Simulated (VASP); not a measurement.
# KBr (Pm-3m) in VASP: vibrations by perturbation theory with LDA

Aim: the vibrations by perturbation theory of KBr with LDA.

Program: VASP 6.6.1. These are calculated values, not measurements. Logs are shortened: lines on timing, memory, paths and dates and some standing lists are left out, and cuts for length are marked.

## 1. The cell of the first run

It takes space group Pm-3m (No. 221, cubic). The conventional cell has a = 3.828 Å, b = 3.828 Å, c = 3.828 Å, α = 90.00°, β = 90.00°, γ = 90.00°. Within 4.4 Å of K (site symmetry m-3m) lie 8 Br at 3.32 Å and 6 K at 3.83 Å. Within 4.4 Å of Br (site symmetry m-3m) lie 8 K at 3.32 Å and 6 Br at 3.83 Å.

## 2. Vibrations by perturbation theory, LDA

Input file INCAR:

```
SYSTEM = KBr
PREC = Accurate ; ENCUT = 520
EDIFF = 1E-8 ; ISMEAR = 0
SIGMA = 0.01 ; LREAL = .False.
LASPH = .True. ; NELM = 80
ALGO = Normal ; ISIF = 2
LWAVE = .False. ; LCHARG = .False.
IBRION = 8 ; NSW = 1
LEPSILON = .True.
```

Input file KPOINTS:

```
regular mesh
0
Gamma
  8 8 8
  0 0 0
```

Input file POSCAR:

```
KBr
1.0
    3.8284122424      0.0000000000      0.0000000000
    0.0000000000      3.8284122424      0.0000000000
    0.0000000000      0.0000000000      3.8284122424
K Br
1 1
Direct
    0.0000000000      0.0000000000      0.0000000000
    0.5000000000      0.5000000000      0.5000000000
```

Potentials or basis: VASP PAW LDA potentials, release 64 (K_sv, Br).

On the command line:

```console
$ cat potpaw_LDA.64/K_sv/POTCAR potpaw_LDA.64/Br/POTCAR > POTCAR
$ mpirun -np 1 vasp_std > vasp.out
```

OUTCAR:

```text
SYSTEM = KBr
   PREC = Accurate
   ENCUT = 520
   EDIFF = 1E-8
   ISMEAR = 0
   LREAL = .False.
   LASPH = .True.
   NELM = 80
   ISIF = 2
   IBRION = 8
   NSW = 1
   LEPSILON = .True.

 ion  position               nearest neighbor table
   1  0.000  0.000  0.000-
   2  0.500  0.500  0.500-

  LATTYP: Found a simple cubic cell.
 ALAT       =     3.8284122424

  Lattice vectors:

 A1 = (   3.8284122424,   0.0000000000,   0.0000000000)
 A2 = (   0.0000000000,   3.8284122424,   0.0000000000)
 A3 = (   0.0000000000,   0.0000000000,   3.8284122424)

Analysis of symmetry for initial positions (statically):
=====================================================================
 Subroutine PRICEL returns:
 Original cell was already a primitive cell.

 Routine SETGRP: Setting up the symmetry group for a
 simple cubic supercell.

 Subroutine GETGRP returns: Found 48 space group operations
 (whereof 48 operations were pure point group operations)
 out of a pool of 48 trial point group operations.

The static configuration has the point symmetry O_h .

Analysis of symmetry for dynamics (positions and initial velocities):
=====================================================================
 Subroutine PRICEL returns:
 Original cell was already a primitive cell.

 Routine SETGRP: Setting up the symmetry group for a
 simple cubic supercell.

 Subroutine GETGRP returns: Found 48 space group operations
 (whereof 48 operations were pure point group operations)
 out of a pool of 48 trial point group operations.

The dynamic configuration has the point symmetry O_h .

 Subroutine INISYM returns: Found 48 space group operations
 (whereof 48 operations are pure point group operations),
 and found     1 'primitive' translations

----------------------------------------------------------------------------------------

[... 588 lines left out ...]
    -0.00258 -0.00000  0.00000
     0.00000  0.01535  0.00000
     0.00000  0.00000  0.01535

 MACROSCOPIC STATIC DIELECTRIC TENSOR (including local field effects in DFT)
 ------------------------------------------------------
           3.134102     0.000000    -0.000000
          -0.000000     3.134102    -0.000000
           0.000000    -0.000000     3.134102
 ------------------------------------------------------

 PIEZOELECTRIC TENSOR (including local field effects)  for field in x, y, z        (e  Angst)
          XX          YY          ZZ          XY          YZ          ZX
  --------------------------------------------------------------------------------
  x     0.00000     0.00000     0.00000     0.00000     0.00000     0.00000
  y     0.00000     0.00000     0.00000     0.00000     0.00000     0.00000
  z     0.00000     0.00000     0.00000     0.00000     0.00000     0.00000

 PIEZOELECTRIC TENSOR (including local field effects)  for field in x, y, z        (C/m^2)
          XX          YY          ZZ          XY          YZ          ZX
  --------------------------------------------------------------------------------
  x     0.00000     0.00000     0.00000     0.00000     0.00000     0.00000
  y     0.00000     0.00000     0.00000     0.00000     0.00000     0.00000
  z     0.00000     0.00000     0.00000     0.00000     0.00000     0.00000

 BORN EFFECTIVE CHARGES (including local field effects) (in |e|, cummulative output)
 ---------------------------------------------------------------------------------
 ion    1
    1     1.19389     0.00000     0.00000
    2     0.00000     1.19389     0.00000
    3    -0.00000    -0.00000     1.19389
 ion    2
    1    -1.19389     0.00000    -0.00000
    2    -0.00000    -1.19389    -0.00000
    3     0.00000     0.00000    -1.19389

 INTERNAL STRAIN TENSOR FOR ION    2 for displacements in x,y,z  (eV/Angst):
          X           Y           Z          XY          YZ          ZX
  --------------------------------------------------------------------------------
  x     0.00000     0.00000     0.00000     0.00000     0.00000     0.00000
  y     0.00000     0.00000     0.00000     0.00000     0.00000     0.00000
  z     0.00000     0.00000     0.00000     0.00000     0.00000     0.00000

 SECOND DERIVATIVES (NOT SYMMETRIZED)
 ------------------------------------
               1X          1Y          1Z          2X          2Y          2Z
  1X    -1.123697   -0.000000    0.000000    1.123697    0.000000   -0.000000
  1Y    -0.000000   -1.123697    0.000000    0.000000    1.123697   -0.000000
  1Z    -0.000000   -0.000000   -1.123697    0.000000    0.000000    1.123697
  2X     1.124572   -0.000000    0.000000   -1.124572    0.000000   -0.000000
  2Y    -0.000000    1.124572    0.000000    0.000000   -1.124572   -0.000000
  2Z     0.000000   -0.000000    1.124572   -0.000000    0.000000   -1.124572

 Eigenvectors and eigenvalues of the dynamical matrix
 ----------------------------------------------------

   1 f  =    3.234793 THz    20.324803 2PiTHz  107.901073 cm-1    13.378022 meV
             X         Y         Z           dx          dy          dz
      0.000000  0.000000  0.000000    -0.819316   -0.000000    0.000000
      1.914206  1.914206  1.914206     0.573342    0.000000    0.000000
[... 21 lines left out ...]
   6 f/i=    0.000592 THz     0.003718 2PiTHz    0.019736 cm-1     0.002447 meV
             X         Y         Z           dx          dy          dz
      0.000000  0.000000  0.000000    -0.000000   -0.560413   -0.121071
      1.914206  1.914206  1.914206    -0.000000   -0.800841   -0.173013

--------------------------------------------------------------------------------------------------------

 MACROSCOPIC STATIC DIELECTRIC TENSOR IONIC CONTRIBUTION
 ------------------------------------------------------
           4.089000     0.000000    -0.000000
           0.000000     4.089000    -0.000000
          -0.000000    -0.000000     4.089000
 ------------------------------------------------------

 ELASTIC MODULI CONTR FROM IONIC RELAXATION (kBar)
 Direction    XX          YY          ZZ          XY          YZ          ZX
 --------------------------------------------------------------------------------
 XX           0.0000      0.0000      0.0000      0.0000      0.0000      0.0000
 YY           0.0000      0.0000      0.0000      0.0000      0.0000      0.0000
 ZZ           0.0000      0.0000      0.0000      0.0000      0.0000      0.0000
 XY           0.0000      0.0000      0.0000      0.0000      0.0000      0.0000
 YZ           0.0000      0.0000      0.0000      0.0000      0.0000      0.0000
 ZX           0.0000      0.0000      0.0000      0.0000      0.0000      0.0000
 --------------------------------------------------------------------------------

 PIEZOELECTRIC TENSOR IONIC CONTR  for field in x, y, z        (C/m^2)
          XX          YY          ZZ          XY          YZ          ZX
  --------------------------------------------------------------------------------
  x     0.00000     0.00000     0.00000     0.00000     0.00000     0.00000
  y     0.00000     0.00000     0.00000     0.00000     0.00000     0.00000
  z     0.00000     0.00000     0.00000     0.00000     0.00000     0.00000
```

OSZICAR:

```text
N       E                     dE             d eps       ncg     rms          rms(c)
DAV:   1     0.106982664112E+03    0.10698E+03   -0.72558E+03   840   0.121E+03
DAV:   2    -0.401550768523E+00   -0.10738E+03   -0.10058E+03  1040   0.300E+02
DAV:   3    -0.672384342281E+01   -0.63223E+01   -0.62858E+01  1084   0.619E+01
DAV:   4    -0.695144752128E+01   -0.22760E+00   -0.22727E+00  1420   0.112E+01
[... 243 lines left out ...]
RMM:   9    -0.141462753200E+00   -0.31543E-06    0.38783E-06  3995   0.492E-04    0.643E-05
RMM:  10    -0.141462613656E+00    0.13954E-06    0.15633E-06  4112   0.284E-04    0.170E-05
RMM:  11    -0.141462541089E+00    0.72567E-07    0.80975E-07  4064   0.197E-04    0.150E-05
RMM:  12    -0.141462521201E+00    0.19888E-07   -0.25655E-07  4065   0.160E-04    0.613E-06
RMM:  13    -0.141462511740E+00    0.94615E-08    0.54053E-08  3941   0.138E-04    0.505E-06
 Linear response finished
```

stdout:

```text
POSCAR found type information on POSCAR K Br
 POSCAR found :  2 types and       2 ions
 scaLAPACK will be used
 LDA part: xc-table for (Slater(with rela. corr.)+CA(PZ))
 , standard interpolation
 POSCAR, INCAR and KPOINTS ok, starting setup
 FFT: planning ... GRIDC
 FFT: planning ... GRID_SOFT
 FFT: planning ... GRID
 WAVECAR not read
 entering main loop
[... 23 lines left out ...]
  Direction:   3
 dielectric tensor                  component  3 :    -0.022    -0.023     3.134
 Linear response DOF=           2
 Linear response progress:
 first order change of Fermi-energy   0.43700E-03
 force on displaced ion       1 direction 1 :  -1.124  -0.000  -0.000
 Born effective charge ion    1 direction 1 :   1.194   0.000   0.000
 Linear response progress:
 first order change of Fermi-energy   0.10067E-03
 force on displaced ion       2 direction 1 :  -1.125   0.000   0.000
 Born effective charge ion    2 direction 1 :  -1.194   0.000   0.000
 Born effective charges drift removed
 Linear response finished
```

It took 5.5 min on 1 thread of Intel Xeon Platinum 8488C (Sapphire Rapids), shared host; peak memory 0.26 GiB.

What came out:

- Electronic dielectric tensor (diagonal): 3.13
- Born charges (mean of the diagonal): K +1.19; Br -1.19 e
- Highest phonon frequency at Γ, LO-TO splitting left out: 108 cm⁻¹

Phonon frequencies in cm⁻¹ (negative: imaginary):
| q point | frequencies |
| --- | --- |
| (0.000, 0.000, 0.000) | 0 0 0 108 108 108 |

Electronic dielectric tensor:
```
3.13 0.00 0.00
0.00 3.13 0.00
0.00 0.00 3.13
```

Born effective charge tensors (e):
atom 1, K
```
1.19 0.00 0.00
0.00 1.19 0.00
0.00 0.00 1.19
```
atom 2, Br
```
-1.19  0.00  0.00
 0.00 -1.19  0.00
 0.00  0.00 -1.19
```
